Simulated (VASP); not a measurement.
# MgZn3 (Pmm2) in VASP: single point with LDA

Aim: the single point of MgZn3 with LDA.

All numbers are computed with VASP 6.6.1; they aren't measurements. Logs are shortened: lines on timing, memory, paths and dates and some standing lists are left out, and cuts for length are marked.

## (1) The cell of the first run

Symmetry: Pmm2, No. 25, orthorhombic system. Conventional cell: a = 2.902 Å, b = 4.676 Å, c = 4.882 Å, α = 90.00°, β = 90.00°, γ = 90.00°. Mg (site symmetry mm2) has 10 Zn at 2.82 to 2.87 Å and 2 Mg at 2.90 Å within 3.7 Å. Within 3.7 Å of Zn (site symmetry mm2) lie 10 Zn at 2.81 to 2.90 Å and 2 Mg at 2.86 Å. Zn (site symmetry mm2) has 8 Zn at 2.81 to 2.90 Å and 4 Mg at 2.87 Å within 3.7 Å. Zn (site symmetry mm2) has 4 Mg at 2.82 to 2.86 Å and 8 Zn at 2.83 to 2.90 Å within 3.7 Å.

## (2) Single point, LDA

Contents of INCAR:

```
ALGO = Normal
EDIFF = 1E-6
ENCUT = 520
GGA = CA
ISIF = 2
ISMEAR = 0
LASPH = True
LCHARG = False
LREAL = False
LWAVE = False
NBANDS = 27
NELM = 100
PREC = Accurate
SIGMA = 0.1
```

Contents of KPOINTS:

```
k-points
0
Gamma
  14 10 10
```

Contents of POSCAR:

```
MgZn3
1.0
    2.9015960000      0.0000000000      0.0000000000
    0.0000000000      4.6757750000      0.0000000000
    0.0000000000      0.0000000000      4.8823620000
Mg Zn
1 3
Direct
    0.0000000000      0.5000000000      0.3353250000
    0.0000000000      0.0000000000      0.9967460000
    0.5000000000      0.0000000000      0.5036070000
    0.5000000000      0.5000000000      0.8309880000
```

Potentials or basis: VASP PAW LDA potentials, release 64 (Mg, Zn).

Run with:

```sh
> cat potpaw_LDA.64/Mg/POTCAR potpaw_LDA.64/Zn/POTCAR > POTCAR
> mpirun -np 1 vasp_std > vasp.out
```

OUTCAR:

```text
EDIFF = 1E-6
   ENCUT = 520
   GGA = CA
   ISIF = 2
   ISMEAR = 0
   LASPH = True
   LREAL = False
   NELM = 100
   PREC = Accurate

 ion  position               nearest neighbor table
   1  0.000  0.500  0.335-   4 2.82   4 2.82   4 2.86   4 2.86   2 2.86   2 2.86   3 2.87   3 2.87
                             3 2.87   3 2.87
   2  0.000  0.000  0.997-   3 2.81   3 2.81   1 2.86   1 2.86   4 2.87   4 2.87   4 2.87   4 2.87
                             3 2.87   3 2.87
   3  0.500  0.000  0.504-   2 2.81   2 2.81   4 2.83   4 2.83   2 2.87   2 2.87   1 2.87   1 2.87
                             1 2.87   1 2.87
   4  0.500  0.500  0.831-   1 2.82   1 2.82   3 2.83   3 2.83   1 2.86   1 2.86   2 2.87   2 2.87
                             2 2.87   2 2.87

  LATTYP: Found a simple orthorhombic cell.
 ALAT       =     2.9015960000
 B/A-ratio  =     1.6114493541
 C/A-ratio  =     1.6826470673

  Lattice vectors:

 A1 = (   2.9015960000,   0.0000000000,   0.0000000000)
 A2 = (   0.0000000000,   4.6757750000,   0.0000000000)
 A3 = (   0.0000000000,   0.0000000000,   4.8823620000)

Analysis of symmetry for initial positions (statically):
=====================================================================
 Subroutine PRICEL returns:
 Original cell was already a primitive cell.

 Routine SETGRP: Setting up the symmetry group for a
 simple orthorhombic supercell.

 Subroutine GETGRP returns: Found  4 space group operations
 (whereof  4 operations were pure point group operations)
 out of a pool of  8 trial point group operations.

The static configuration has the point symmetry C_2v.

Analysis of symmetry for dynamics (positions and initial velocities):
=====================================================================
 Subroutine PRICEL returns:
 Original cell was already a primitive cell.

 Routine SETGRP: Setting up the symmetry group for a
 simple orthorhombic supercell.

 Subroutine GETGRP returns: Found  4 space group operations
 (whereof  4 operations were pure point group operations)
 out of a pool of  8 trial point group operations.

The dynamic configuration has the point symmetry C_2v.

 Subroutine INISYM returns: Found  4 space group operations
 (whereof  4 operations are pure point group operations),
 and found     1 'primitive' translations

----------------------------------------------------------------------------------------

                                     Primitive cell

  volume of cell :      66.2400

  direct lattice vectors                    reciprocal lattice vectors
     2.901596000  0.000000000  0.000000000     0.344637917  0.000000000  0.000000000
     0.000000000  4.675775000  0.000000000     0.000000000  0.213868289  0.000000000
     0.000000000  0.000000000  4.882362000     0.000000000  0.000000000  0.204818897

  length of vectors
     2.901596000  4.675775000  4.882362000     0.344637917  0.213868289  0.204818897

  position of ions in fractional coordinates (direct lattice)
     0.000000000  0.500000000  0.335325000
     0.000000000  0.000000000  0.996746000
     0.500000000  0.000000000  0.503607000
     0.500000000  0.500000000  0.830988000

  ion indices of the primitive-cell ions
   primitive index   ion index
                 1           1
                 2           2
                 3           3
                 4           4

----------------------------------------------------------------------------------------

 KPOINTS: k-points

Automatic generation of k-mesh.
 Grid dimensions read from file:
 generate k-points for:   14   10   10

 Generating k-lattice:

  Cartesian coordinates                     Fractional coordinates (reciprocal lattice)
     0.024616994  0.000000000  0.000000000     0.071428571  0.000000000  0.000000000
     0.000000000  0.021386829  0.000000000     0.000000000  0.100000000  0.000000000
     0.000000000  0.000000000  0.020481890     0.000000000  0.000000000  0.100000000

  Length of vectors
     0.024616994  0.021386829  0.020481890

  Shift w.r.t. Gamma in fractional coordinates (k-lattice)
     0.000000000  0.000000000  0.000000000

 Subroutine IBZKPT returns following result:
 ===========================================

 Found    288 irreducible k-points:

 Following reciprocal coordinates:
            Coordinates               Weight
  0.000000  0.000000  0.000000      1.000000
  0.071429  0.000000  0.000000      2.000000
  0.142857  0.000000  0.000000      2.000000
  0.214286  0.000000  0.000000      2.000000
  0.285714  0.000000  0.000000      2.000000
  0.357143  0.000000  0.000000      2.000000
[... 16 lines left out ...]
  0.428571  0.200000  0.000000      4.000000
  0.500000  0.200000  0.000000      2.000000
 [... further k-points ...]
   k-points           NKPTS =    288   k-points in BZ     NKDIM =    288   number of bands    NBANDS=     27
   number of dos      NEDOS =    301   number of ions     NIONS =      4
   total plane-waves  NPLWV =  31104
   dimension x,y,z NGX =    24 NGY =   36 NGZ =   36
   dimension x,y,z NGXF=    48 NGYF=   72 NGZF=   72
   ions per type =               1   3
   NGX,Y,Z   is equivalent  to a cutoff of  13.75, 12.80, 12.26 a.u.
   NGXF,Y,Z  is equivalent  to a cutoff of  27.50, 25.60, 24.52 a.u.
 SYSTEM =  unknown system
   PREC   = accura    normal or accurate (medium, high low for compatibility)
   ISTART =      0    job   : 0-new  1-cont  2-samecut
   ICHARG =      2    charge: 1-file 2-atom 10-const
   ISPIN  =      1    spin polarized calculation?
   LNONCOLLINEAR =      F non collinear calculations
   LSORBIT =      F    spin-orbit coupling
   LASPH  =      T    aspherical Exc in radial PAW
   ENCUT  =  520.0 eV  38.22 Ry    6.18 a.u.   5.40  8.69  9.08*2*pi/ulx,y,z
   NELM   =    100;   NELMIN=  2; NELMDL= -5     # of ELM steps
   EDIFF  = 0.1E-05   stopping-criterion for ELM
   LREAL  =      F    real-space projection
   EDIFFG = 0.1E-04   stopping-criterion for IOM
   NSW    =      0    number of steps for IOM
   IBRION =     -1    ionic relax: 0-MD 1-quasi-New 2-CG
   NFREE  =      0    steps in history (QN), initial steepest desc. (CG)
   ISIF   =      2    stress and relaxation
   ISYM   =      2    0-nonsym 1-usesym 2-fastsym
   POTIM  = 0.5000    time-step for ionic-motion
   TEBEG  =    0.0;   TEEND  =   0.0 temperature during run
   PSTRESS=    0.0 pullay stress
   NELECT =      38.0000    total number of electrons
   NUPDOWN=      -1.0000    fix difference up-down
   EMIN   =  10.00;   EMAX   =-10.00  energy-range for DOS
   EFERMI =   0.00;   METHOD = LEGACY
   ISMEAR =     0;   SIGMA  =   0.10  broadening in eV -4-tet -1-fermi 0-gaus
   EFERMI_NEDOS =   21; number of points for ismear=-14 and -15
   IALGO  =     38    algorithm
   IMIX   =      4    mixing-type and parameters
     AMIX     =   0.40;   BMIX     =  1.00
     AMIX_MAG =   1.60;   BMIX_MAG =  1.00
  volume/ion in A,a.u.               =      16.56       111.75
  Fermi-wavevector in a.u.,A,eV,Ry     =   1.360283  2.570562 25.175801  1.850369
  Thomas-Fermi vector in A             =   2.486958
   LORBIT       =      0    0 simple, 1 ext, 2 COOP (PROOUT), +10 PAW based schemes
   GGA     = CA    functional components
   LHFCALC =     F    Hartree Fock is set to
   AEXX    =    0.0000 exact exchange contribution
   IVDW    =     0    specifies the selected vdW correction
   LEPSILON=     F    determine dielectric tensor
   LRPA    =     F    only Hartree local field effects (RPA)
 non-spin polarized calculation
 Gauss-broadening in eV      SIGMA  =   0.10
  energy-cutoff  :      520.00
  volume of cell :       66.24
 maximum number of plane-waves:      1817
 NGX is ok and might be reduce to    24
   NGX = 11   NGY = 17   NGZ = 19

 number of electron      37.9999960 magnetization

 Free energy of the ion-electron system (eV)
  ---------------------------------------------------
  ext. energy  EPLUGINS =         0.00000000
  ---------------------------------------------------
  free energy    TOTEN  =        -7.47627590 eV

  energy without entropy =       -7.47012042  energy(sigma->0) =       -7.47319816

 E-fermi :   2.8517     XC(G=0): -11.0270

 val. band max:        2.8478527942   @ k =   0.0000   0.1000   0.3000
 cond. band min:       2.8553823699   @ k =   0.4286   0.1000   0.1000
 fundamental gap:      0.0075295757
 Fermi energy:         2.8516794168

 k-point     1 :       0.0000    0.0000    0.0000
  band No.  band energies     occupation
      1      -6.6586      2.00000
      2      -5.2326      2.00000
      3      -5.1135      2.00000
      4      -5.0140      2.00000
      5      -4.9844      2.00000
      6      -4.7295      2.00000
[... 19 lines left out ...]
     26      13.4941      0.00000
     27      16.1073      0.00000

 k-point     2 :       0.0714    0.0000    0.0000
  band No.  band energies     occupation
      1      -6.5653      2.00000
      2      -5.2064      2.00000
      3      -5.0903      2.00000
      4      -5.0097      2.00000
      5      -4.9670      2.00000
      6      -4.7422      2.00000
[... 19 lines left out ...]
     26      14.6654      0.00000
     27      14.9224      0.00000

 k-point     3 :       0.1429    0.0000    0.0000
  band No.  band energies     occupation
      1      -6.2903      2.00000
      2      -5.1359      2.00000
      3      -5.0301      2.00000
      4      -4.9990      2.00000
      5      -4.9203      2.00000
      6      -4.7679      2.00000
[... 19 lines left out ...]
     26      12.9297      0.00000
     27      13.2726      0.00000

 k-point     4 :       0.2143    0.0000    0.0000
  band No.  band energies     occupation
      1      -5.8554      2.00000
      2      -5.0488      2.00000
      3      -4.9894      2.00000
      4      -4.9453      2.00000
      5      -4.8798      2.00000
      6      -4.7844      2.00000
[... 19 lines left out ...]
     26      10.9693      0.00000
     27      11.2937      0.00000
[... 516 lines left out ...]
      4      -4.8804      2.00000
      5      -4.8287      2.00000
      6      -4.7605      2.00000
[... 19 lines left out ...]
     26       8.4177      0.00000
     27      10.9723      0.00000

 k-point    23 :       0.4286    0.2000    0.0000
  band No.  band energies     occupation
      1      -5.0551      2.00000
      2      -5.0293      2.00000
      3      -4.9342      2.00000
      4      -4.9007      2.00000
      5      -4.7996      2.00000
      6      -4.7712      2.00000
[... 19 lines left out ...]
     26       8.3503      0.00000
     27       9.7983      0.00000

 k-point    24 :       0.5000    0.2000    0.0000
  band No.  band energies     occupation
      1      -5.0653      2.00000
      2      -5.0361      2.00000
      3      -4.9307      2.00000
      4      -4.9141      2.00000
      5      -4.7985      2.00000
      6      -4.7632      2.00000
[... 19 lines left out ...]
     26       8.8756      0.00000
     27       9.2498      0.00000

 [... further k-points ...]

------------------------ aborting loop because EDIFF is reached ----------------------------------------

  FORCE on cell =-STRESS in cart. coord.  units (eV):
  Direction    XX          YY          ZZ          XY          YZ          ZX
  --------------------------------------------------------------------------------------
  -------------------------------------------------------------------------------------
  Total       -2.3591412     -3.0687006     -2.9274696      0.0000000      0.0000000      0.0000000
  in kB      -57.0616055    -74.2240379    -70.8080206      0.0000000      0.0000000      0.0000000
  external PRESSURE =     -67.3645547 kB  Pullay stress =       0.0000000 kB

 VOLUME and BASIS-vectors are now :
 -----------------------------------------------------------------------------
  energy-cutoff  :      520.00
  volume of cell :       66.24
      direct lattice vectors                 reciprocal lattice vectors
     2.901596000  0.000000000  0.000000000     0.344637917  0.000000000  0.000000000
     0.000000000  4.675775000  0.000000000     0.000000000  0.213868289  0.000000000
     0.000000000  0.000000000  4.882362000     0.000000000  0.000000000  0.204818897

 POSITION                                       TOTAL-FORCE (eV/Angst)
 -----------------------------------------------------------------------------------
      0.00000      2.33789      1.63718         0.000000      0.000000      0.010797
      0.00000      0.00000      4.86647         0.000000      0.000000     -0.091718
      1.45080      0.00000      2.45879         0.000000      0.000000      0.132731
      1.45080      2.33789      4.05718         0.000000      0.000000     -0.051811
 -----------------------------------------------------------------------------------
    total drift:                                0.000000      0.000000     -0.000500

  FREE ENERGIE OF THE ION-ELECTRON SYSTEM (eV)
  ---------------------------------------------------
  free  energy   TOTEN  =        -7.4762759035 eV

  energy  without entropy=       -7.4701204215  energy(sigma->0) =       -7.47319816
```

Run time: 3.3 min. Hardware: 1 thread of Intel Xeon Platinum 8488C (Sapphire Rapids), shared host; peak memory 0.5 GiB.

Results:

* Free energy: -7.4763 eV
* Pressure: -6.7 GPa
* Largest force: 0.133 eV/Å
* Band gap on the k mesh: zero (bands 19 and 20 overlap by 2.56 eV)

Forces on the atoms (eV/Å):
```
Mg   0.000  0.000  0.011
Zn   0.000  0.000 -0.092
Zn   0.000  0.000  0.133
Zn   0.000  0.000 -0.052
```

Caveat: the cell stands under tension.
